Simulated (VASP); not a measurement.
# Te2Au (C2/m) in VASP: a series of runs, part 2 of 2

VASP 6.6.1. The steps go on from the part before.

### 3 Single point, PBEsol (26.10 Å³/atom)

This run uses another cell than the first one, of 26.10 Å³/atom.

File INCAR:

```
PREC = Accurate
ENCUT = 520
EDIFF = 1E-7
ISMEAR = 0
SIGMA = 0.1
LREAL = F
LASPH = T
NELM = 60
ALGO = Normal
ISIF = 2
LWAVE = F
LCHARG = T
GGA = PS
LELF = T
LVHAR = T
NBANDS = 18
```

File KPOINTS:

```
regular mesh
0
Gamma
  12 12 8
```

File POSCAR:

```
Te2Au
1.0
    3.6303324795     -2.0958352806      0.0013628911
    3.6303324795      2.0958352806      0.0013628911
   -0.0014777024      0.0000000000      5.1461615553
Te Au
2 1
Direct
    0.6664931837      0.6664931837      0.2868423409
    0.3335068163      0.3335068163      0.7131576591
    0.0000000000      0.0000000000      0.0000000000
```

Potentials or basis: VASP PAW PBE potentials, release 64 (Te, Au).

Command:

```bash
$ cat potpaw_PBE.64/Te/POTCAR potpaw_PBE.64/Au/POTCAR > POTCAR
$ mpirun -np 1 vasp_std > vasp.out
```

OUTCAR:

```text
PREC = Accurate
   ENCUT = 520
   EDIFF = 1E-7
   ISMEAR = 0
   LREAL = F
   LASPH = T
   NELM = 60
   ISIF = 2
   GGA = PS

 ion  position               nearest neighbor table
   1  0.666  0.666  0.287-   3 2.83   3 2.83   3 2.84   2 3.26   2 3.27   2 3.27
   2  0.334  0.334  0.713-   3 2.83   3 2.83   3 2.84   1 3.26   1 3.27   1 3.27
   3  0.000  0.000  0.000-   1 2.83   1 2.83   2 2.83   2 2.83   1 2.84   2 2.84

  LATTYP: Found a base centered monoclinic cell.
 ALAT       =     7.2606654707
 B/A-ratio  =     0.5773121731
 C/A-ratio  =     0.7087727410
 COS(beta)  =    -0.0000882712

  Lattice vectors:

 A1 = (  -3.6303324795,   2.0958352806,  -0.0013628911)
 A2 = (  -3.6303324795,  -2.0958352806,  -0.0013628911)
 A3 = (  -0.0014777024,   0.0000000000,   5.1461615553)

Analysis of symmetry for initial positions (statically):
=====================================================================
 Subroutine PRICEL returns:
 Original cell was already a primitive cell.

 Routine SETGRP: Setting up the symmetry group for a
 base centered monoclinic supercell.

 Subroutine GETGRP returns: Found  4 space group operations
 (whereof  4 operations were pure point group operations)
 out of a pool of  4 trial point group operations.

The static configuration has the point symmetry C_2h.

Analysis of symmetry for dynamics (positions and initial velocities):
=====================================================================
 Subroutine PRICEL returns:
 Original cell was already a primitive cell.

 Routine SETGRP: Setting up the symmetry group for a
 base centered monoclinic supercell.

 Subroutine GETGRP returns: Found  4 space group operations
 (whereof  4 operations were pure point group operations)
 out of a pool of  4 trial point group operations.

The dynamic configuration has the point symmetry C_2h.

 Subroutine INISYM returns: Found  4 space group operations
 (whereof  4 operations are pure point group operations),
 and found     1 'primitive' translations

----------------------------------------------------------------------------------------

                                     Primitive cell

  volume of cell :      78.3100

  direct lattice vectors                    reciprocal lattice vectors
     3.630332479 -2.095835281  0.001362891     0.137728417 -0.238568367  0.000039548
     3.630332479  2.095835281  0.001362891     0.137728417  0.238568367  0.000039548
    -0.001477702  0.000000000  5.146161555    -0.000072951  0.000000000  0.194319568

  length of vectors
     4.191878015  4.191878015  5.146161767     0.275470478  0.275470478  0.194319582

  position of ions in fractional coordinates (direct lattice)
     0.666493184  0.666493184  0.286842341
     0.333506816  0.333506816  0.713157659
     0.000000000  0.000000000  0.000000000

  ion indices of the primitive-cell ions
   primitive index   ion index
                 1           1
                 2           2
                 3           3

----------------------------------------------------------------------------------------

 KPOINTS: regular mesh

Automatic generation of k-mesh.
 Grid dimensions read from file:
 generate k-points for:   12   12    8

 Generating k-lattice:

  Cartesian coordinates                     Fractional coordinates (reciprocal lattice)
     0.011477368 -0.019880697  0.000003296     0.083333333 -0.000000000  0.000000000
     0.011477368  0.019880697  0.000003296    -0.000000000  0.083333333  0.000000000
    -0.000009119  0.000000000  0.024289946     0.000000000  0.000000000  0.125000000

  Length of vectors
     0.022955873  0.022955873  0.024289948

  Shift w.r.t. Gamma in fractional coordinates (k-lattice)
     0.000000000  0.000000000  0.000000000

 Subroutine IBZKPT returns following result:
 ===========================================

 Found    320 irreducible k-points:

 Following reciprocal coordinates:
            Coordinates               Weight
  0.000000  0.000000  0.000000      1.000000
  0.083333 -0.000000 -0.000000      4.000000
  0.166667  0.000000 -0.000000      4.000000
  0.250000  0.000000  0.000000      4.000000
  0.333333  0.000000  0.000000      4.000000
  0.416667  0.000000  0.000000      4.000000
[... 16 lines left out ...]
  0.500000  0.166667  0.000000      4.000000
 -0.416667  0.166667  0.000000      4.000000
 [... further k-points ...]
   k-points           NKPTS =    320   k-points in BZ     NKDIM =    320   number of bands    NBANDS=     18
   number of dos      NEDOS =    301   number of ions     NIONS =      3
   total plane-waves  NPLWV =  40960
   dimension x,y,z NGX =    32 NGY =   32 NGZ =   40
   dimension x,y,z NGXF=    64 NGYF=   64 NGZF=   80
   ions per type =               2   1
   NGX,Y,Z   is equivalent  to a cutoff of  12.69, 12.69, 12.92 a.u.
   NGXF,Y,Z  is equivalent  to a cutoff of  25.38, 25.38, 25.84 a.u.
 SYSTEM =  unknown system
   PREC   = accura    normal or accurate (medium, high low for compatibility)
   ISTART =      0    job   : 0-new  1-cont  2-samecut
   ICHARG =      2    charge: 1-file 2-atom 10-const
   ISPIN  =      1    spin polarized calculation?
   LNONCOLLINEAR =      F non collinear calculations
   LSORBIT =      F    spin-orbit coupling
   LASPH  =      T    aspherical Exc in radial PAW
   ENCUT  =  520.0 eV  38.22 Ry    6.18 a.u.   7.79  7.79  9.57*2*pi/ulx,y,z
   NELM   =     60;   NELMIN=  2; NELMDL= -5     # of ELM steps
   EDIFF  = 0.1E-06   stopping-criterion for ELM
   LREAL  =      F    real-space projection
   EDIFFG = 0.1E-05   stopping-criterion for IOM
   NSW    =      0    number of steps for IOM
   IBRION =     -1    ionic relax: 0-MD 1-quasi-New 2-CG
   NFREE  =      0    steps in history (QN), initial steepest desc. (CG)
   ISIF   =      2    stress and relaxation
   ISYM   =      2    0-nonsym 1-usesym 2-fastsym
   POTIM  = 0.5000    time-step for ionic-motion
   TEBEG  =    0.0;   TEEND  =   0.0 temperature during run
   PSTRESS=    0.0 pullay stress
   NELECT =      23.0000    total number of electrons
   NUPDOWN=      -1.0000    fix difference up-down
   EMIN   =  10.00;   EMAX   =-10.00  energy-range for DOS
   EFERMI =   0.00;   METHOD = LEGACY
   ISMEAR =     0;   SIGMA  =   0.10  broadening in eV -4-tet -1-fermi 0-gaus
   EFERMI_NEDOS =   21; number of points for ismear=-14 and -15
   IALGO  =     38    algorithm
   IMIX   =      4    mixing-type and parameters
     AMIX     =   0.40;   BMIX     =  1.00
     AMIX_MAG =   1.60;   BMIX_MAG =  1.00
  volume/ion in A,a.u.               =      26.10       176.15
  Fermi-wavevector in a.u.,A,eV,Ry     =   1.088208  2.056414 16.111963  1.184196
  Thomas-Fermi vector in A             =   2.224384
   LORBIT       =      0    0 simple, 1 ext, 2 COOP (PROOUT), +10 PAW based schemes
   GGA     = PS    functional components
   LHFCALC =     F    Hartree Fock is set to
   AEXX    =    0.0000 exact exchange contribution
   IVDW    =     0    specifies the selected vdW correction
   LEPSILON=     F    determine dielectric tensor
   LRPA    =     F    only Hartree local field effects (RPA)
 non-spin polarized calculation
 Gauss-broadening in eV      SIGMA  =   0.10
  energy-cutoff  :      520.00
  volume of cell :       78.31
 maximum number of plane-waves:      2149
   NGX = 15   NGY = 15   NGZ = 19

 number of electron      23.0000001 magnetization

 Free energy of the ion-electron system (eV)
  ---------------------------------------------------
  ext. energy  EPLUGINS =         0.00000000
  ---------------------------------------------------
  free energy    TOTEN  =       -11.27181157 eV

  energy without entropy =      -11.26381076  energy(sigma->0) =      -11.26781116

 E-fermi :   7.4796     XC(G=0): -10.4296

 val. band max:        7.4747192332   @ k =   0.0833  -0.0000   0.2500
 cond. band min:       7.4854367950   @ k =  -0.3333   0.4167   0.1250
 fundamental gap:      0.0107175617
 Fermi energy:         7.4796157813

 k-point     1 :       0.0000    0.0000    0.0000
  band No.  band energies     occupation
      1      -5.9473      2.00000
      2      -2.6099      2.00000
      3       1.1428      2.00000
      4       1.7873      2.00000
      5       1.7886      2.00000
      6       2.9573      2.00000
[... 481 lines left out ...]
      5       2.4769      2.00000
      6       2.5837      2.00000
[... 10 lines left out ...]
     17      14.8701      0.00000
     18      15.8432      0.00000

 [... further k-points ...]

------------------------ aborting loop because EDIFF is reached ----------------------------------------

  FORCE on cell =-STRESS in cart. coord.  units (eV):
  Direction    XX          YY          ZZ          XY          YZ          ZX
  --------------------------------------------------------------------------------------
  -------------------------------------------------------------------------------------
  Total       -1.1109627     -1.1113589     -1.0920977      0.0000000      0.0000000      0.0002706
  in kB      -22.7296661    -22.7377715    -22.3436980      0.0000000      0.0000000      0.0055365
  external PRESSURE =     -22.6037119 kB  Pullay stress =       0.0000000 kB

 VOLUME and BASIS-vectors are now :
 -----------------------------------------------------------------------------
  energy-cutoff  :      520.00
  volume of cell :       78.31
      direct lattice vectors                 reciprocal lattice vectors
     3.630332479 -2.095835281  0.001362891     0.137728417 -0.238568367  0.000039548
     3.630332479  2.095835281  0.001362891     0.137728417  0.238568367  0.000039548
    -0.001477702  0.000000000  5.146161555    -0.000072951  0.000000000  0.194319568

 POSITION                                       TOTAL-FORCE (eV/Angst)
 -----------------------------------------------------------------------------------
      4.83876      0.00000      1.47795        -0.000576      0.000000      0.000152
      2.42043      0.00000      3.67093         0.000576      0.000000     -0.000152
      0.00000      0.00000      0.00000        -0.000000      0.000000      0.000000
 -----------------------------------------------------------------------------------
    total drift:                                0.000000     -0.000000      0.000000

  FREE ENERGIE OF THE ION-ELECTRON SYSTEM (eV)
  ---------------------------------------------------
  free  energy   TOTEN  =       -11.2718115696 eV

  energy  without entropy=      -11.2638107557  energy(sigma->0) =      -11.26781116
```

OSZICAR:

```text
N       E                     dE             d eps       ncg     rms          rms(c)
DAV:   1     0.108497819572E+03    0.10850E+03   -0.95599E+03 11600   0.106E+03
DAV:   2    -0.710789218828E+01   -0.11561E+03   -0.11215E+03 13956   0.200E+02
DAV:   3    -0.118965802995E+02   -0.47887E+01   -0.47401E+01 13690   0.401E+01
DAV:   4    -0.119602566052E+02   -0.63676E-01   -0.63630E-01 14718   0.498E+00
DAV:   5    -0.119614252351E+02   -0.11686E-02   -0.11686E-02 13648   0.613E-01    0.135E+01
DAV:   6    -0.113540363159E+02    0.60739E+00   -0.42510E+00 11866   0.192E+01    0.990E+00
DAV:   7    -0.112818609035E+02    0.72175E-01   -0.36917E-01 11786   0.616E+00    0.446E+00
DAV:   8    -0.112743388299E+02    0.75221E-02   -0.42902E-02 12404   0.120E+00    0.110E+00
DAV:   9    -0.112719085956E+02    0.24302E-02   -0.83759E-03 12602   0.894E-01    0.456E-01
DAV:  10    -0.112718577476E+02    0.50848E-04   -0.71613E-04 12910   0.167E-01    0.122E-01
DAV:  11    -0.112718133256E+02    0.44422E-04   -0.12519E-04 12874   0.101E-01    0.415E-02
DAV:  12    -0.112718116380E+02    0.16876E-05   -0.29877E-05 13204   0.396E-02    0.301E-02
DAV:  13    -0.112718115696E+02    0.68337E-07   -0.85314E-07 13388   0.612E-03
   1 F= -.11271812E+02 E0= -.11267811E+02  d E =-.800081E-02
```

stdout:

```text
POSCAR found type information on POSCAR TeAu
 POSCAR found :  2 types and       3 ions
 scaLAPACK will be used
 -----------------------------------------------------------------------------
|                                                                             |
|                                                                             |
|     You enforced a specific xc type in the INCAR file but a different       |
|     I HOPE YOU KNOW WHAT YOU ARE DOING!                                     |
|                                                                             |
 -----------------------------------------------------------------------------

 LDA part: xc-table for (Slater+PW92), standard interpolation
 POSCAR, INCAR and KPOINTS ok, starting setup
 FFT: planning ... GRIDC
 FFT: planning ... GRID_SOFT
 FFT: planning ... GRID
 WAVECAR not read
 entering main loop
```

Wall time 7.2 min (1 thread of Intel Xeon 8259CL, shared host); peak memory 0.55 GiB.

What came out:

- Free energy: -11.2718 eV
- Pressure: -2.3 GPa
- Band gap on the k mesh: zero (an odd number of electrons rules out a gap without spin polarisation)

Levels at points of the mesh, in eV from the Fermi level:
| k point | band 8 | band 9 | band 10 | band 11 | band 12 | band 13 | band 14 | band 15 |
| --- | --- | --- | --- | --- | --- | --- | --- | --- |
| (0.00, 0.00, 0.00) | -3.61 | -0.40 | -0.40 | -0.28 | -0.27 | 1.09 | 2.81 | 3.13 |
| (0.50, 0.00, 0.00) | -3.64 | -3.48 | -3.35 | -2.59 | -0.92 | 1.92 | 3.52 | 4.63 |
| (0.50, 0.50, 0.00) | -3.64 | -3.48 | -3.35 | -2.59 | -0.92 | 1.92 | 3.52 | 4.63 |
| (0.00, 0.00, 0.50) | -2.12 | -2.06 | -1.49 | -1.48 | 1.34 | 1.35 | 4.02 | 4.62 |
| (0.50, 0.00, 0.50) | -4.30 | -4.08 | -1.68 | -0.84 | -0.65 | 0.35 | 3.89 | 4.66 |
| (0.50, 0.50, 0.50) | -4.30 | -4.08 | -1.68 | -0.84 | -0.64 | 0.36 | 3.88 | 4.65 |

Caveat: the PAW data sets were made with another functional, which shifts forces and pressure a little; spin-orbit coupling is left out, which moves the levels of the heavy elements; an odd number of electrons without spin polarisation forces a metal; a magnetic or distorted state may lie lower.

### 4 Single point, PBEsol (26.86 Å³/atom)

This run uses another cell than the first one, of 26.86 Å³/atom.

File INCAR:

```
SYSTEM = Te2Au
PREC     = Accurate       ! precision mode
ENCUT    = 520            ! plane-wave cutoff, eV
EDIFF    = 1E-6           ! SCF threshold, eV
ISMEAR   = 0              ! smearing method
SIGMA    = 0.1            ! smearing width, eV
LREAL    = .FALSE.        ! projectors in reciprocal space
LASPH    = .TRUE.         ! aspherical terms in the spheres
NELM     = 60             ! most SCF steps
ALGO     = Normal         ! electronic algorithm
ISIF     = 2              ! what is computed and relaxed
LWAVE    = .FALSE.        ! write WAVECAR
LCHARG   = .TRUE.         ! write CHGCAR
GGA      = PS             ! functional
LELF     = .TRUE.         ! ELF
LVHAR    = .TRUE.       
NBANDS   = 18             ! bands
```

File KPOINTS:

```
regular mesh
0
G
  12 12 8
  0 0 0
```

File POSCAR:

```
Te2Au
1.0
    3.6599502129     -2.1128562356      0.0015952606
    3.6599502129      2.1128562356      0.0015952606
   -0.0011846576      0.0000000000      5.2108729362
Te Au
2 1
Direct
    0.6664277468      0.6664277468      0.2842588250
    0.3335722532      0.3335722532      0.7157411750
    0.0000000000      0.0000000000      0.0000000000
```

Command:

```bash
$ cat potpaw_PBE.64/Te/POTCAR potpaw_PBE.64/Au/POTCAR > POTCAR
$ mpirun -np 1 vasp_std > vasp.out
```

Wall time 6.8 min (1 thread of Intel Xeon 8259CL, shared host); peak memory 0.56 GiB.

The run converged. Its results:

| Property | Result |
| --- | --- |
| Free energy | -11.2269 eV |
| Pressure | -4.0 GPa |
| Band gap on the k mesh | zero (an odd number of electrons rules out a gap without spin polarisation) |

Forces in eV/Å, atoms in the order of the input:
```
Te  -0.002  0.000  0.001
Te   0.002  0.000 -0.001
Au   0.000  0.000  0.000
```

Levels at points of the mesh, in eV from the Fermi level:
```
           k point  band 7  band 8  band 9  band 10  band 11  band 12  band 13  band 14  band 15  band 16
(0.00, 0.00, 0.00)   -4.41   -3.52   -0.39    -0.37    -0.21    -0.20     1.12     2.68     3.12     5.83
(0.50, 0.00, 0.00)   -4.16   -3.58   -3.33    -3.19    -2.55    -0.86     1.81     3.43     4.68     5.18
(0.50, 0.50, 0.00)   -4.16   -3.58   -3.33    -3.19    -2.55    -0.86     1.82     3.42     4.69     5.18
(0.00, 0.00, 0.50)   -4.43   -2.15   -2.02    -1.39    -1.38     1.29     1.29     4.03     4.48     4.73
(0.50, 0.00, 0.50)   -4.24   -4.20   -3.99    -1.65    -0.75    -0.61     0.31     3.73     4.64     6.49
(0.50, 0.50, 0.50)   -4.24   -4.19   -3.99    -1.65    -0.74    -0.60     0.32     3.72     4.63     6.49
```

Caveat: the cell stands under tension; the PAW data sets were made with another functional, which shifts forces and pressure a little; spin-orbit coupling is left out, which moves the levels of the heavy elements; an odd number of electrons without spin polarisation forces a metal; a magnetic or distorted state may lie lower.

### 5 Summary

```csv
cell,gap on the mesh (eV),pressure (GPa)
"a = 4.082, b = 4.082, c = 4.954 Å, angles 90.0, 90.0, 60.0°, 3 atoms, atomic positions A",none,5.7
"a = 4.192, b = 4.192, c = 5.146 Å, angles 90.0, 90.0, 60.0°, 3 atoms, atomic positions B",none,-2.3
"a = 4.226, b = 4.226, c = 5.211 Å, angles 90.0, 90.0, 60.0°, 3 atoms, atomic positions C",none,-4.0
```

Alike in all rows: task single point; level PBEsol; potentials or basis VASP PAW PBE potentials, release 64 (Te, Au); no spin polarisation; k mesh 12 × 12 × 8; cutoff (eV) 520; smearing gaussian 0.1 eV.

Caveats: the PAW data sets were made with another functional, which shifts forces and pressure a little; spin-orbit coupling is left out, which moves the levels of the heavy elements; an odd number of electrons without spin polarisation forces a metal; a magnetic or distorted state may lie lower; the cell stands under pressure (at least some runs); the cell stands under tension (at least some runs).

Total energies depend on the potentials used, so only differences within one code and one set of settings carry meaning.

The gap in the log of VASP goes by the Fermi energy; the results here count the filled bands.